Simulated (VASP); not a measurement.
# LaP2Ru2 (I4/mmm) in VASP: further runs

Runs on LaP2Ru2. Level: PBEsol. Tasks: single point.

All numbers are computed with VASP 6.6.1; they aren't measurements. Logs are shortened: lines on timing, memory, paths and dates and some standing lists are left out, and cuts for length are marked.

## (1) The cell of the first run

The structure is tetragonal, space group I4/mmm (No. 139). Conventional cell: a = 3.975 Å, b = 3.975 Å, c = 9.504 Å, α = 90.00°, β = 90.00°, γ = 90.00°. La (site symmetry 4/mmm) has 10 P at 3.06 to 3.55 Å and 8 Ru at 3.10 Å and 4 La at 3.98 Å within 4.0 Å. Within 3.1 Å of P (site symmetry 4mm) lie 4 Ru at 2.31 Å and 1 P at 2.40 Å and 4 La at 3.06 Å. Ru (site symmetry -4m2) has 4 P at 2.31 Å and 4 Ru at 2.81 Å and 4 La at 3.10 Å within 3.1 Å.

## (2) Single point, PBEsol (15.02 Å³/atom)

INCAR

```
SYSTEM = LaP2Ru2
PREC = Accurate
ENCUT = 520
EDIFF = 1E-6
ISMEAR = 0
SIGMA = 0.1
LREAL = .FALSE.
LASPH = .TRUE.
NELM = 100
ALGO = Normal
ISIF = 2
LWAVE = .FALSE.
LCHARG = .FALSE.
GGA = PS
NBANDS = 32
```

KPOINTS

```
Automatic mesh
0
G
  12 12 12
  0 0 0
```

POSCAR

```
LaP2Ru2
1.0
   -1.9877439782      1.9877439782      4.7522379707
    1.9877439782     -1.9877439782      4.7522379707
    1.9877439782      1.9877439782     -4.7522379707
La P Ru
1 2 2
Direct
    0.0000000000      0.0000000000      0.0000000000
    0.6260314142      0.6260314142      0.0000000000
    0.3739685858      0.3739685858      0.0000000000
    0.7500000000      0.2500000000      0.5000000000
    0.2500000000      0.7500000000      0.5000000000
```

Potentials or basis: VASP PAW PBE potentials, release 64 (La, P, Ru_pv).

The run is started by

```sh
$ cat potpaw_PBE.64/La/POTCAR potpaw_PBE.64/P/POTCAR potpaw_PBE.64/Ru_pv/POTCAR > POTCAR
$ mpirun -np 1 vasp_std > vasp.out
```

OUTCAR:

```text
SYSTEM = LaP2Ru2
   PREC = Accurate
   ENCUT = 520
   EDIFF = 1E-6
   ISMEAR = 0
   LREAL = .FALSE.
   LASPH = .TRUE.
   NELM = 100
   ISIF = 2
   GGA = PS

 ion  position               nearest neighbor table
   1  0.000  0.000  0.000-   2 3.06   2 3.06   2 3.06   3 3.06   2 3.06   3 3.06   3 3.06   3 3.06
                             5 3.10   4 3.10   5 3.10   4 3.10   4 3.10   4 3.10   5 3.10   5 3.10
   2  0.626  0.626  0.000-   5 2.31   4 2.31   4 2.31   5 2.31   3 2.40   1 3.06   1 3.06   1 3.06
                             1 3.06
   3  0.374  0.374  0.000-   4 2.31   5 2.31   5 2.31   4 2.31   2 2.40   1 3.06   1 3.06   1 3.06
                             1 3.06
   4  0.750  0.250  0.500-   3 2.31   2 2.31   3 2.31   2 2.31   5 2.81   5 2.81   5 2.81   5 2.81
                             1 3.10   1 3.10   1 3.10   1 3.10
   5  0.250  0.750  0.500-   3 2.31   2 2.31   3 2.31   2 2.31   4 2.81   4 2.81   4 2.81   4 2.81
                             1 3.10   1 3.10   1 3.10   1 3.10

  LATTYP: Found a body centered tetragonal cell.
 ALAT       =     3.9754879564
 C/A-ratio  =     2.3907696478

  Lattice vectors:

 A1 = (  -1.9877439782,   1.9877439782,   4.7522379707)
 A2 = (   1.9877439782,  -1.9877439782,   4.7522379707)
 A3 = (   1.9877439782,   1.9877439782,  -4.7522379707)

Analysis of symmetry for initial positions (statically):
=====================================================================
 Subroutine PRICEL returns:
 Original cell was already a primitive cell.

 Routine SETGRP: Setting up the symmetry group for a
 body centered tetragonal supercell.

 Subroutine GETGRP returns: Found 16 space group operations
 (whereof 16 operations were pure point group operations)
 out of a pool of 16 trial point group operations.

The static configuration has the point symmetry D_4h.

Analysis of symmetry for dynamics (positions and initial velocities):
=====================================================================
 Subroutine PRICEL returns:
 Original cell was already a primitive cell.

 Routine SETGRP: Setting up the symmetry group for a
 body centered tetragonal supercell.

 Subroutine GETGRP returns: Found 16 space group operations
 (whereof 16 operations were pure point group operations)
 out of a pool of 16 trial point group operations.

The dynamic configuration has the point symmetry D_4h.

 Subroutine INISYM returns: Found 16 space group operations
 (whereof 16 operations are pure point group operations),
 and found     1 'primitive' translations

----------------------------------------------------------------------------------------

                                     Primitive cell

  volume of cell :      75.1068

  direct lattice vectors                    reciprocal lattice vectors
    -1.987743978  1.987743978  4.752237971     0.000000000  0.251541449  0.105213586
     1.987743978 -1.987743978  4.752237971     0.251541449  0.000000000  0.105213586
     1.987743978  1.987743978 -4.752237971     0.251541449  0.251541449  0.000000000

  length of vectors
     5.521414491  5.521414491  5.521414491     0.272659126  0.272659126  0.355733328

  position of ions in fractional coordinates (direct lattice)
     0.000000000  0.000000000  0.000000000
     0.626031414  0.626031414  0.000000000
     0.373968586  0.373968586  0.000000000
     0.750000000  0.250000000  0.500000000
     0.250000000  0.750000000  0.500000000

  ion indices of the primitive-cell ions
   primitive index   ion index
                 1           1
                 2           2
                 3           3
                 4           4
                 5           5

----------------------------------------------------------------------------------------

 KPOINTS: Automatic mesh

Automatic generation of k-mesh.
 Grid dimensions read from file:
 generate k-points for:   12   12   12

 Generating k-lattice:

  Cartesian coordinates                     Fractional coordinates (reciprocal lattice)
     0.000000000  0.020961787  0.008767799     0.083333333  0.000000000 -0.000000000
     0.020961787  0.000000000  0.008767799     0.000000000  0.083333333 -0.000000000
     0.020961787  0.020961787  0.000000000     0.000000000  0.000000000  0.083333333

  Length of vectors
     0.022721594  0.022721594  0.029644444

  Shift w.r.t. Gamma in fractional coordinates (k-lattice)
     0.000000000  0.000000000  0.000000000

 Subroutine IBZKPT returns following result:
 ===========================================

 Found    163 irreducible k-points:

 Following reciprocal coordinates:
            Coordinates               Weight
  0.000000  0.000000  0.000000      1.000000
  0.083333  0.000000  0.000000      8.000000
  0.166667 -0.000000  0.000000      8.000000
  0.250000  0.000000  0.000000      8.000000
  0.333333 -0.000000  0.000000      8.000000
  0.416667  0.000000  0.000000      8.000000
[... 16 lines left out ...]
  0.500000  0.166667  0.000000     16.000000
 -0.416667  0.166667  0.000000     16.000000
 [... further k-points ...]
   k-points           NKPTS =    163   k-points in BZ     NKDIM =    163   number of bands    NBANDS=     32
   number of dos      NEDOS =    301   number of ions     NIONS =      5
   total plane-waves  NPLWV =  74088
   dimension x,y,z NGX =    42 NGY =   42 NGZ =   42
   dimension x,y,z NGXF=    84 NGYF=   84 NGZF=   84
   ions per type =               1   2   2
   NGX,Y,Z   is equivalent  to a cutoff of  12.65, 12.65, 12.65 a.u.
   NGXF,Y,Z  is equivalent  to a cutoff of  25.29, 25.29, 25.29 a.u.
 SYSTEM =  LaP2Ru2
   PREC   = accura    normal or accurate (medium, high low for compatibility)
   ISTART =      0    job   : 0-new  1-cont  2-samecut
   ICHARG =      2    charge: 1-file 2-atom 10-const
   ISPIN  =      1    spin polarized calculation?
   LNONCOLLINEAR =      F non collinear calculations
   LSORBIT =      F    spin-orbit coupling
   LASPH  =      T    aspherical Exc in radial PAW
   ENCUT  =  520.0 eV  38.22 Ry    6.18 a.u.  10.27 10.27 10.27*2*pi/ulx,y,z
   NELM   =    100;   NELMIN=  2; NELMDL= -5     # of ELM steps
   EDIFF  = 0.1E-05   stopping-criterion for ELM
   LREAL  =      F    real-space projection
   EDIFFG = 0.1E-04   stopping-criterion for IOM
   NSW    =      0    number of steps for IOM
   IBRION =     -1    ionic relax: 0-MD 1-quasi-New 2-CG
   NFREE  =      0    steps in history (QN), initial steepest desc. (CG)
   ISIF   =      2    stress and relaxation
   ISYM   =      2    0-nonsym 1-usesym 2-fastsym
   POTIM  = 0.5000    time-step for ionic-motion
   TEBEG  =    0.0;   TEEND  =   0.0 temperature during run
   PSTRESS=    0.0 pullay stress
   NELECT =      49.0000    total number of electrons
   NUPDOWN=      -1.0000    fix difference up-down
   EMIN   =  10.00;   EMAX   =-10.00  energy-range for DOS
   EFERMI =   0.00;   METHOD = LEGACY
   ISMEAR =     0;   SIGMA  =   0.10  broadening in eV -4-tet -1-fermi 0-gaus
   EFERMI_NEDOS =   21; number of points for ismear=-14 and -15
   IALGO  =     38    algorithm
   IMIX   =      4    mixing-type and parameters
     AMIX     =   0.40;   BMIX     =  1.00
     AMIX_MAG =   1.60;   BMIX_MAG =  1.00
  volume/ion in A,a.u.               =      15.02       101.37
  Fermi-wavevector in a.u.,A,eV,Ry     =   1.419865  2.683157 27.429586  2.016018
  Thomas-Fermi vector in A             =   2.540841
   LORBIT       =      0    0 simple, 1 ext, 2 COOP (PROOUT), +10 PAW based schemes
   GGA     = PS    functional components
   LHFCALC =     F    Hartree Fock is set to
   AEXX    =    0.0000 exact exchange contribution
   IVDW    =     0    specifies the selected vdW correction
   LEPSILON=     F    determine dielectric tensor
   LRPA    =     F    only Hartree local field effects (RPA)
 non-spin polarized calculation
 Gauss-broadening in eV      SIGMA  =   0.10
  energy-cutoff  :      520.00
  volume of cell :       75.11
 maximum number of plane-waves:      2058
 NGX is ok and might be reduce to    42
   NGX = 21   NGY = 21   NGZ = 21

 number of electron      49.0000004 magnetization

 Free energy of the ion-electron system (eV)
  ---------------------------------------------------
  ext. energy  EPLUGINS =         0.00000000
  ---------------------------------------------------
  free energy    TOTEN  =       -42.23762929 eV

  energy without entropy =      -42.22576333  energy(sigma->0) =      -42.23169631

 E-fermi :  12.6759     XC(G=0): -12.7249

 val. band max:       12.6751679120   @ k =   0.4167   0.2500   0.0000
 cond. band min:      12.6788203456   @ k =   0.3333   0.0833   0.0833
 fundamental gap:      0.0036524336
 Fermi energy:        12.6758973495

 k-point     1 :       0.0000    0.0000    0.0000
  band No.  band energies     occupation
      1     -30.3619      2.00000
      2     -30.3619      2.00000
      3     -30.0905      2.00000
      4     -30.0108      2.00000
      5     -30.0108      2.00000
      6     -29.9960      2.00000
[... 24 lines left out ...]
     31      15.9537      0.00000
     32      15.9804      0.00000

 k-point     2 :       0.0833    0.0000    0.0000
  band No.  band energies     occupation
      1     -30.3568      2.00000
      2     -30.3561      2.00000
      3     -30.0888      2.00000
      4     -30.0177      2.00000
      5     -30.0169      2.00000
      6     -29.9975      2.00000
[... 24 lines left out ...]
     31      15.9473      0.00000
     32      15.9532      0.00000
[... 733 lines left out ...]
     31      15.8596      0.00000
     32      15.9171      0.00000

 k-point    24 :      -0.4167    0.1667    0.0000
  band No.  band energies     occupation
      1     -30.3416      2.00000
      2     -30.2643      2.00000
      3     -30.1257      2.00000
      4     -30.0522      2.00000
      5     -30.0464      2.00000
      6     -30.0312      2.00000
[... 24 lines left out ...]
     31      15.8878      0.00000
     32      15.9054      0.00000

 [... further k-points ...]

------------------------ aborting loop because EDIFF is reached ----------------------------------------

  FORCE on cell =-STRESS in cart. coord.  units (eV):
  Direction    XX          YY          ZZ          XY          YZ          ZX
  --------------------------------------------------------------------------------------
  -------------------------------------------------------------------------------------
  Total        7.9821719      7.9821719      7.9302218      0.0000000      0.0000000      0.0000000
  in kB      170.2756680    170.2756680    169.1674684      0.0000000      0.0000000      0.0000000
  external PRESSURE =     169.9062681 kB  Pullay stress =       0.0000000 kB

 VOLUME and BASIS-vectors are now :
 -----------------------------------------------------------------------------
  energy-cutoff  :      520.00
  volume of cell :       75.11
      direct lattice vectors                 reciprocal lattice vectors
    -1.987743978  1.987743978  4.752237971     0.000000000  0.251541449  0.105213586
     1.987743978 -1.987743978  4.752237971     0.251541449  0.000000000  0.105213586
     1.987743978  1.987743978 -4.752237971     0.251541449  0.251541449  0.000000000

 POSITION                                       TOTAL-FORCE (eV/Angst)
 -----------------------------------------------------------------------------------
      0.00000      0.00000      0.00000        -0.000000     -0.000000      0.000000
      0.00000      0.00000      5.95010         0.000000      0.000000     -0.015021
      0.00000      0.00000      3.55438        -0.000000     -0.000000      0.015021
      0.00000      1.98774      2.37612        -0.000000     -0.000000      0.000000
      1.98774      0.00000      2.37612        -0.000000     -0.000000      0.000000
 -----------------------------------------------------------------------------------
    total drift:                               -0.000000     -0.000000     -0.000000

  FREE ENERGIE OF THE ION-ELECTRON SYSTEM (eV)
  ---------------------------------------------------
  free  energy   TOTEN  =       -42.2376292867 eV

  energy  without entropy=      -42.2257633260  energy(sigma->0) =      -42.23169631
```

Run time: 24 min. Hardware: 1 thread of Intel Xeon 8259CL, shared host; peak memory 0.58 GiB.

What came out:

```yaml
Free_energy: -42.2376 eV
Pressure: 17.0 GPa
Largest_force: 0.015 eV/Å
Band_gap_on_the_k_mesh: zero (an odd number of electrons rules out a gap without spin polarisation)
```

Forces in eV/Å, atoms in the order of the input:
```
La   0.000  0.000  0.000
P    0.000  0.000 -0.015
P    0.000  0.000  0.015
Ru   0.000  0.000  0.000
Ru   0.000  0.000  0.000
```

Stress tensor (GPa, compression positive):
```
17.03  0.00  0.00
 0.00 17.03  0.00
 0.00  0.00 16.92
```

Caveat: the cell stands under pressure; the PAW data sets were made with another functional, which shifts forces and pressure a little; spin-orbit coupling is left out, which moves the levels of the heavy elements.

## (3) Single point, PBEsol (15.53 Å³/atom)

This run uses another cell than the first one, of 15.53 Å³/atom.

Edit INCAR of step 2 so:

```diff
@@ -3,3 +3,3 @@
 ENCUT = 520
-EDIFF = 1E-6
+EDIFF = 1E-7
 ISMEAR = 0
@@ -8,3 +8,3 @@
 LASPH = .TRUE.
-NELM = 100
+NELM = 80
 ALGO = Normal
```

KPOINTS is that of step 2.

POSCAR

```
LaP2Ru2
1.0
   -2.0023913798      2.0023913798      4.8426140664
    2.0023913798     -2.0023913798      4.8426140664
    2.0023913798      2.0023913798     -4.8426140664
La P Ru
1 2 2
Direct
    0.0000000000      0.0000000000      0.0000000000
    0.6286523427      0.6286523427      0.0000000000
    0.3713476573      0.3713476573      0.0000000000
    0.7500000000      0.2500000000      0.5000000000
    0.2500000000      0.7500000000      0.5000000000
```

Potentials or basis: VASP PAW PBE potentials, release 64 (La, P, Ru_pv).

The run is started by

```sh
$ cat potpaw_PBE.64/La/POTCAR potpaw_PBE.64/P/POTCAR potpaw_PBE.64/Ru_pv/POTCAR > POTCAR
$ mpirun -np 1 vasp_std > vasp.out
```

Run time: 28 min. Hardware: 1 thread of Intel Xeon 8259CL, shared host; peak memory 0.59 GiB.

Results (log left out):

* Free energy: -42.4521 eV
* Pressure: 10.1 GPa
* Largest force: 0.012 eV/Å
* Band gap on the k mesh: zero (an odd number of electrons rules out a gap without spin polarisation)

Forces in eV/Å, atoms in the order of the input:
```
La   0.000  0.000  0.000
P    0.000  0.000 -0.012
P    0.000  0.000  0.012
Ru   0.000  0.000  0.000
Ru   0.000  0.000  0.000
```

Stress tensor (GPa, compression positive):
```
10.15  0.00  0.00
 0.00 10.15  0.00
 0.00  0.00 10.05
```

Levels at points of the mesh, in eV from the Fermi level:
| k point | band 22 | band 23 | band 24 | band 25 | band 26 | band 27 | band 28 | band 29 |
| --- | --- | --- | --- | --- | --- | --- | --- | --- |
| (0.00, 0.00, 0.00) | -1.17 | -1.15 | -1.15 | -0.50 | 1.00 | 1.00 | 1.13 | 2.79 |
| (0.50, 0.00, 0.00) | -2.48 | -2.13 | -1.52 | -0.21 | 1.41 | 1.71 | 2.20 | 2.74 |
| (0.50, 0.50, 0.00) | -1.84 | -1.37 | -1.31 | -0.81 | 0.62 | 1.12 | 1.46 | 2.72 |
| (0.50, 0.50, 0.50) | -0.59 | -0.11 | -0.11 | 1.13 | 2.13 | 2.21 | 2.37 | 2.49 |

Caveat: the cell stands under pressure; the PAW data sets were made with another functional, which shifts forces and pressure a little; spin-orbit coupling is left out, which moves the levels of the heavy elements.

## (4) Single point, PBEsol (16.05 Å³/atom)

This run uses another cell than the first one, of 16.05 Å³/atom.

INCAR

```
SYSTEM = LaP2Ru2
ALGO     = Normal         ! electronic algorithm
EDIFF    = 1E-6           ! SCF threshold, eV
ENCUT    = 520            ! plane-wave cutoff, eV
GGA      = PS             ! functional
ISIF     = 2              ! what is computed and relaxed
ISMEAR   = 0              ! smearing method
LASPH    = .True.         ! aspherical terms in the spheres
LCHARG   = .False.        ! write CHGCAR
LREAL    = .False.        ! projectors in reciprocal space
LWAVE    = .False.        ! write WAVECAR
NBANDS   = 32             ! bands
NELM     = 80             ! most SCF steps
PREC     = Accurate       ! precision mode
SIGMA    = 0.1            ! smearing width, eV
```

KPOINTS

```
k-points
0
Gamma
  12 12 12
  0 0 0
```

POSCAR

```
LaP2Ru2
1.0
   -2.0123821730      2.0123821730      4.9527149318
    2.0123821730     -2.0123821730      4.9527149318
    2.0123821730      2.0123821730     -4.9527149318
La P Ru
1 2 2
Direct
    0.0000000000      0.0000000000      0.0000000000
    0.6319541098      0.6319541098      0.0000000000
    0.3680458902      0.3680458902      0.0000000000
    0.7500000000      0.2500000000      0.5000000000
    0.2500000000      0.7500000000      0.5000000000
```

The run is started by

```sh
$ cat potpaw_PBE.64/La/POTCAR potpaw_PBE.64/P/POTCAR potpaw_PBE.64/Ru_pv/POTCAR > POTCAR
$ mpirun -np 1 vasp_std > vasp.out
```

It took 29 min on 1 thread of Intel Xeon 8259CL, shared host; peak memory 0.6 GiB.

Results (log left out):

```
Free energy            : -42.5706 eV
Pressure               : 5.0 GPa
Largest force          : 0.009 eV/Å
Band gap on the k mesh : zero (an odd number of electrons rules out a gap without spin polarisation)
```

Forces on the atoms (eV/Å):
```
La   0.000  0.000  0.000
P    0.000  0.000 -0.009
P    0.000  0.000  0.009
Ru   0.000  0.000  0.000
Ru   0.000  0.000  0.000
```

Stress tensor (GPa, compression positive):
```
5.02 0.00 0.00
0.00 5.02 0.00
0.00 0.00 4.93
```

Levels at points of the mesh, in eV from the Fermi level:
| k point | band 22 | band 23 | band 24 | band 25 | band 26 | band 27 | band 28 | band 29 |
| --- | --- | --- | --- | --- | --- | --- | --- | --- |
| (0.00, 0.00, 0.00) | -1.11 | -1.11 | -1.11 | -0.54 | 1.04 | 1.12 | 1.12 | 2.62 |
| (0.50, 0.00, 0.00) | -2.50 | -2.09 | -1.55 | -0.12 | 1.32 | 1.48 | 2.05 | 2.56 |
| (0.50, 0.50, 0.00) | -1.85 | -1.36 | -1.31 | -0.84 | 0.20 | 1.09 | 1.35 | 2.55 |
| (0.50, 0.50, 0.50) | -0.65 | -0.17 | -0.17 | 1.04 | 1.80 | 1.96 | 2.21 | 2.45 |

Caveat: the cell stands under pressure; the PAW data sets were made with another functional, which shifts forces and pressure a little; spin-orbit coupling is left out, which moves the levels of the heavy elements.

## (5) Overview

```csv
cell,gap on the mesh (eV),pressure (GPa),largest force (eV/Å)
"a = 5.521 Å, angles 137.8, 137.8, 61.2°, 5 atoms, atomic positions A",none,17.0,0.02
"a = 5.610 Å, angles 138.2, 138.2, 60.6°, 5 atoms, atomic positions B",none,10.1,0.01
"a = 5.712 Å, angles 138.7, 138.7, 59.8°, 5 atoms, atomic positions C",none,5.0,0.01
```

Alike in all rows: task single point; level PBEsol; potentials or basis VASP PAW PBE potentials, release 64 (La, P, Ru_pv); no spin polarisation; k mesh 12 × 12 × 12; cutoff (eV) 520; smearing gaussian 0.1 eV.

Caveats: the cell stands under pressure; the PAW data sets were made with another functional, which shifts forces and pressure a little; spin-orbit coupling is left out, which moves the levels of the heavy elements.

Total energies depend on the potentials used, so only differences within one code and one set of settings carry meaning.
